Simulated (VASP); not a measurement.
# Na2AlCuF6 (Fm-3m) in VASP: single point with PBEsol

Aim: the single point of Na2AlCuF6 with PBEsol.

Program: VASP 6.6.1. These are calculated values, not measurements. Logs are shortened: lines on timing, memory, paths and dates and some standing lists are left out, and cuts for length are marked.

### Step 1. The cell of the first run

Symmetry: Fm-3m, No. 225, cubic system. Conventional cell: a = 8.015 Å, b = 8.015 Å, c = 8.015 Å, α = 90.00°, β = 90.00°, γ = 90.00°. Within 3.7 Å of Na (site symmetry -43m) lie 12 F at 2.84 Å and 4 Al at 3.47 Å and 4 Cu at 3.47 Å. Within 2.4 Å of Al (site symmetry m-3m) lie 6 F at 1.82 Å. Within 2.9 Å of Cu (site symmetry m-3m) lie 6 F at 2.19 Å. F (site symmetry 4mm) has 1 Al at 1.82 Å and 1 Cu at 2.19 Å within 2.4 Å.

### Step 2. Single point, PBEsol

File INCAR:

```
SYSTEM = Na2AlCuF6
PREC = Accurate
ENCUT = 520
EDIFF = 1E-6
ISMEAR = 0
SIGMA = 0.01
LREAL = .False.
LASPH = .True.
NELM = 60
ALGO = Normal
ISIF = 2
LWAVE = .False.
LCHARG = .False.
GGA = PS
NBANDS = 46
```

File KPOINTS:

```
regular mesh
0
Gamma
  4 4 4
  0 0 0
```

File POSCAR:

```
Na2AlCuF6
1.0
    0.0000000000      4.0072610000      4.0072610000
    4.0072610000      0.0000000000      4.0072610000
    4.0072610000      4.0072610000      0.0000000000
Na Al Cu F
2 1 1 6
Direct
    0.7500000000      0.7500000000      0.7500000000
    0.2500000000      0.2500000000      0.2500000000
    0.0000000000      0.0000000000      0.0000000000
    0.5000000000      0.5000000000      0.5000000000
    0.7729980000      0.2270020000      0.2270020000
    0.2270020000      0.2270020000      0.7729980000
    0.2270020000      0.7729980000      0.7729980000
    0.2270020000      0.7729980000      0.2270020000
    0.7729980000      0.2270020000      0.7729980000
    0.7729980000      0.7729980000      0.2270020000
```

Potentials or basis: VASP PAW PBE potentials, release 64 (Na_pv, Al, Cu, F).

Run with:

```console
$ cat potpaw_PBE.64/Na_pv/POTCAR potpaw_PBE.64/Al/POTCAR potpaw_PBE.64/Cu/POTCAR potpaw_PBE.64/F/POTCAR > POTCAR
$ mpirun -np 1 vasp_std > vasp.out
```

OUTCAR:

```text
SYSTEM = Na2AlCuF6
   PREC = Accurate
   ENCUT = 520
   EDIFF = 1E-6
   ISMEAR = 0
   LREAL = .False.
   LASPH = .True.
   NELM = 60
   ISIF = 2
   GGA = PS

 ion  position               nearest neighbor table
   1  0.750  0.750  0.750-
   2  0.250  0.250  0.250-
   3  0.000  0.000  0.000-   5 1.82   6 1.82   7 1.82   8 1.82   9 1.82  10 1.82
   4  0.500  0.500  0.500-   5 2.19   6 2.19   7 2.19   8 2.19   9 2.19  10 2.19
   5  0.773  0.227  0.227-   3 1.82   4 2.19
   6  0.227  0.227  0.773-   3 1.82   4 2.19
   7  0.227  0.773  0.773-   3 1.82   4 2.19
   8  0.227  0.773  0.227-   3 1.82   4 2.19
   9  0.773  0.227  0.773-   3 1.82   4 2.19
  10  0.773  0.773  0.227-   3 1.82   4 2.19

  LATTYP: Found a face centered cubic cell.
 ALAT       =     8.0145220000

  Lattice vectors:

 A1 = (   0.0000000000,   4.0072610000,   4.0072610000)
 A2 = (   4.0072610000,   0.0000000000,   4.0072610000)
 A3 = (   4.0072610000,   4.0072610000,   0.0000000000)

Analysis of symmetry for initial positions (statically):
=====================================================================
 Subroutine PRICEL returns:
 Original cell was already a primitive cell.

 Routine SETGRP: Setting up the symmetry group for a
 face centered cubic supercell.

 Subroutine GETGRP returns: Found 48 space group operations
 (whereof 48 operations were pure point group operations)
 out of a pool of 48 trial point group operations.

The static configuration has the point symmetry O_h .

Analysis of symmetry for dynamics (positions and initial velocities):
=====================================================================
 Subroutine PRICEL returns:
 Original cell was already a primitive cell.

 Routine SETGRP: Setting up the symmetry group for a
 face centered cubic supercell.

 Subroutine GETGRP returns: Found 48 space group operations
 (whereof 48 operations were pure point group operations)
 out of a pool of 48 trial point group operations.

The dynamic configuration has the point symmetry O_h .

 Subroutine INISYM returns: Found 48 space group operations
 (whereof 48 operations are pure point group operations),
 and found     1 'primitive' translations

----------------------------------------------------------------------------------------
[... 97 lines left out ...]
   NFREE  =      0    steps in history (QN), initial steepest desc. (CG)
   ISIF   =      2    stress and relaxation
   ISYM   =      2    0-nonsym 1-usesym 2-fastsym
   POTIM  = 0.5000    time-step for ionic-motion
   TEBEG  =    0.0;   TEEND  =   0.0 temperature during run
   PSTRESS=    0.0 pullay stress
   NELECT =      70.0000    total number of electrons
   NUPDOWN=      -1.0000    fix difference up-down
   EMIN   =  10.00;   EMAX   =-10.00  energy-range for DOS
   EFERMI =   0.00;   METHOD = LEGACY
   ISMEAR =     0;   SIGMA  =   0.01  broadening in eV -4-tet -1-fermi 0-gaus
   EFERMI_NEDOS =   21; number of points for ismear=-14 and -15
   IALGO  =     38    algorithm
   IMIX   =      4    mixing-type and parameters
     AMIX     =   0.40;   BMIX     =  1.00
     AMIX_MAG =   1.60;   BMIX_MAG =  1.00
  volume/ion in A,a.u.               =      12.87        86.85
  Fermi-wavevector in a.u.,A,eV,Ry     =   1.336339  2.525314 24.297300  1.785801
  Thomas-Fermi vector in A             =   2.464973
   LORBIT       =      0    0 simple, 1 ext, 2 COOP (PROOUT), +10 PAW based schemes
   GGA     = PS    functional components
   LHFCALC =     F    Hartree Fock is set to
   AEXX    =    0.0000 exact exchange contribution
   IVDW    =     0    specifies the selected vdW correction
   LEPSILON=     F    determine dielectric tensor
   LRPA    =     F    only Hartree local field effects (RPA)
 non-spin polarized calculation
 Gauss-broadening in eV      SIGMA  =   0.01
  energy-cutoff  :      520.00
  volume of cell :      128.70
 maximum number of plane-waves:      3490
   NGX = 21   NGY = 21   NGZ = 21

 number of electron      70.0000003 magnetization

 Free energy of the ion-electron system (eV)
  ---------------------------------------------------
  ext. energy  EPLUGINS =         0.00000000
  ---------------------------------------------------
  free energy    TOTEN  =       -49.17825945 eV

  energy without entropy =      -49.17825945  energy(sigma->0) =      -49.17825945

 E-fermi :   3.6281     XC(G=0):  -9.3739

 val. band max:        3.5654058606   @ k =   0.5000   0.5000   0.0000
 cond. band min:       3.7343436678   @ k =   0.0000   0.0000   0.0000
 fundamental gap:      0.1689378073
 Fermi energy:         3.6280535692

 k-point     1 :       0.0000    0.0000    0.0000
  band No.  band energies     occupation
      1     -22.0951      2.00000
      2     -21.5490      2.00000
      3     -21.5490      2.00000
      4     -21.5490      2.00000
      5     -21.5435      2.00000
      6     -21.5435      2.00000
[... 381 lines left out ...]
     45      13.4018      0.00000
     46      13.5444      0.00000

------------------------ aborting loop because EDIFF is reached ----------------------------------------

  FORCE on cell =-STRESS in cart. coord.  units (eV):
  Direction    XX          YY          ZZ          XY          YZ          ZX
  --------------------------------------------------------------------------------------
  -------------------------------------------------------------------------------------
  Total       -2.1736346     -2.1736346     -2.1736346      0.0000000      0.0000000      0.0000000
  in kB      -27.0597783    -27.0597783    -27.0597783      0.0000000      0.0000000      0.0000000
  external PRESSURE =     -27.0597783 kB  Pullay stress =       0.0000000 kB

 VOLUME and BASIS-vectors are now :
 -----------------------------------------------------------------------------
  energy-cutoff  :      520.00
  volume of cell :      128.70
      direct lattice vectors                 reciprocal lattice vectors
     0.000000000  4.007261000  4.007261000    -0.124773505  0.124773505  0.124773505
     4.007261000  0.000000000  4.007261000     0.124773505 -0.124773505  0.124773505
     4.007261000  4.007261000  0.000000000     0.124773505  0.124773505 -0.124773505

 POSITION                                       TOTAL-FORCE (eV/Angst)
 -----------------------------------------------------------------------------------
      6.01089      6.01089      6.01089        -0.000000     -0.000000     -0.000000
      2.00363      2.00363      2.00363         0.000000      0.000000      0.000000
      0.00000      0.00000      0.00000        -0.000000      0.000000     -0.000000
      4.00726      4.00726      4.00726        -0.000000      0.000000     -0.000000
      1.81931      4.00726      4.00726        -0.005921      0.000000      0.000000
      4.00726      4.00726      1.81931        -0.000000      0.000000     -0.005921
      6.19521      4.00726      4.00726         0.005921      0.000000      0.000000
      4.00726      1.81931      4.00726        -0.000000     -0.005921      0.000000
      4.00726      6.19521      4.00726        -0.000000      0.005921      0.000000
      4.00726      4.00726      6.19521        -0.000000      0.000000      0.005921
 -----------------------------------------------------------------------------------
    total drift:                                0.000000      0.000000      0.000000

  FREE ENERGIE OF THE ION-ELECTRON SYSTEM (eV)
  ---------------------------------------------------
  free  energy   TOTEN  =       -49.1782594470 eV

  energy  without entropy=      -49.1782594470  energy(sigma->0) =      -49.17825945
```

OSZICAR:

```text
N       E                     dE             d eps       ncg     rms          rms(c)
DAV:   1     0.953232502731E+03    0.95323E+03   -0.34079E+04   752   0.183E+03
DAV:   2     0.954073586891E+02   -0.85783E+03   -0.80250E+03   812   0.522E+02
DAV:   3    -0.452828925961E+02   -0.14069E+03   -0.13828E+03   846   0.218E+02
DAV:   4    -0.524079120271E+02   -0.71250E+01   -0.70729E+01   976   0.543E+01
DAV:   5    -0.526708355587E+02   -0.26292E+00   -0.26274E+00   992   0.105E+01    0.109E+01
DAV:   6    -0.493581886360E+02    0.33126E+01   -0.12229E+01  1084   0.224E+01    0.442E+00
DAV:   7    -0.492320554553E+02    0.12613E+00   -0.10567E+00  1000   0.917E+00    0.241E+00
DAV:   8    -0.491956529646E+02    0.36402E-01   -0.20240E-01  1076   0.482E+00    0.135E+00
DAV:   9    -0.491776680225E+02    0.17985E-01   -0.80791E-02  1070   0.404E+00    0.237E-01
DAV:  10    -0.491780350050E+02   -0.36698E-03   -0.12661E-02  1112   0.844E-01    0.113E-01
DAV:  11    -0.491782341846E+02   -0.19918E-03   -0.18707E-03  1010   0.319E-01    0.266E-02
DAV:  12    -0.491782569687E+02   -0.22784E-04   -0.22193E-04  1144   0.132E-01    0.181E-02
DAV:  13    -0.491782595379E+02   -0.25692E-05   -0.47131E-05  1026   0.612E-02    0.550E-03
DAV:  14    -0.491782594470E+02    0.90865E-07   -0.28479E-06   768   0.165E-02
   1 F= -.49178259E+02 E0= -.49178259E+02  d E =-.315674E-20
```

stdout:

```text
POSCAR found type information on POSCAR NaAlCuF
 POSCAR found :  4 types and      10 ions
 scaLAPACK will be used
 -----------------------------------------------------------------------------
|                                                                             |
|                                                                             |
|     You enforced a specific xc type in the INCAR file but a different       |
|     I HOPE YOU KNOW WHAT YOU ARE DOING!                                     |
|                                                                             |
 -----------------------------------------------------------------------------

 LDA part: xc-table for (Slater+PW92), standard interpolation
 POSCAR, INCAR and KPOINTS ok, starting setup
 FFT: planning ... GRIDC
 FFT: planning ... GRID_SOFT
 FFT: planning ... GRID
 WAVECAR not read
 entering main loop
```

Run time: 1.7 min. Hardware: 1 thread of Oxide Virtual Turin-like, shared host; peak memory 0.24 GiB.

What came out:

* Free energy: -49.1783 eV
* Pressure: -2.7 GPa
* Largest force: 0.006 eV/Å
* Band gap on the k mesh: 0.17 eV

Forces on the atoms (eV/Å):
```
Na   0.000  0.000  0.000
Na   0.000  0.000  0.000
Al   0.000  0.000  0.000
Cu   0.000  0.000  0.000
F   -0.006  0.000  0.000
F    0.000  0.000 -0.006
F    0.006  0.000  0.000
F    0.000 -0.006  0.000
F    0.000  0.006  0.000
F    0.000  0.000  0.006
```

Levels at points of the mesh, in eV from the valence-band top:
| k point | band 33 | band 34 | band 35 | band 36 | band 37 | band 38 |
| --- | --- | --- | --- | --- | --- | --- |
| (0.00, 0.00, 0.00) | -0.65 | 0.00 | 0.00 | 0.17 | 5.09 | 5.15 |
| (0.50, 0.00, 0.00) | -0.61 | -0.06 | -0.06 | 2.34 | 2.79 | 5.34 |
| (0.50, 0.50, 0.00) | -0.58 | -0.25 | 0.00 | 2.83 | 3.49 | 5.21 |

Caveat: the PAW data sets were made with another functional, which shifts forces and pressure a little.
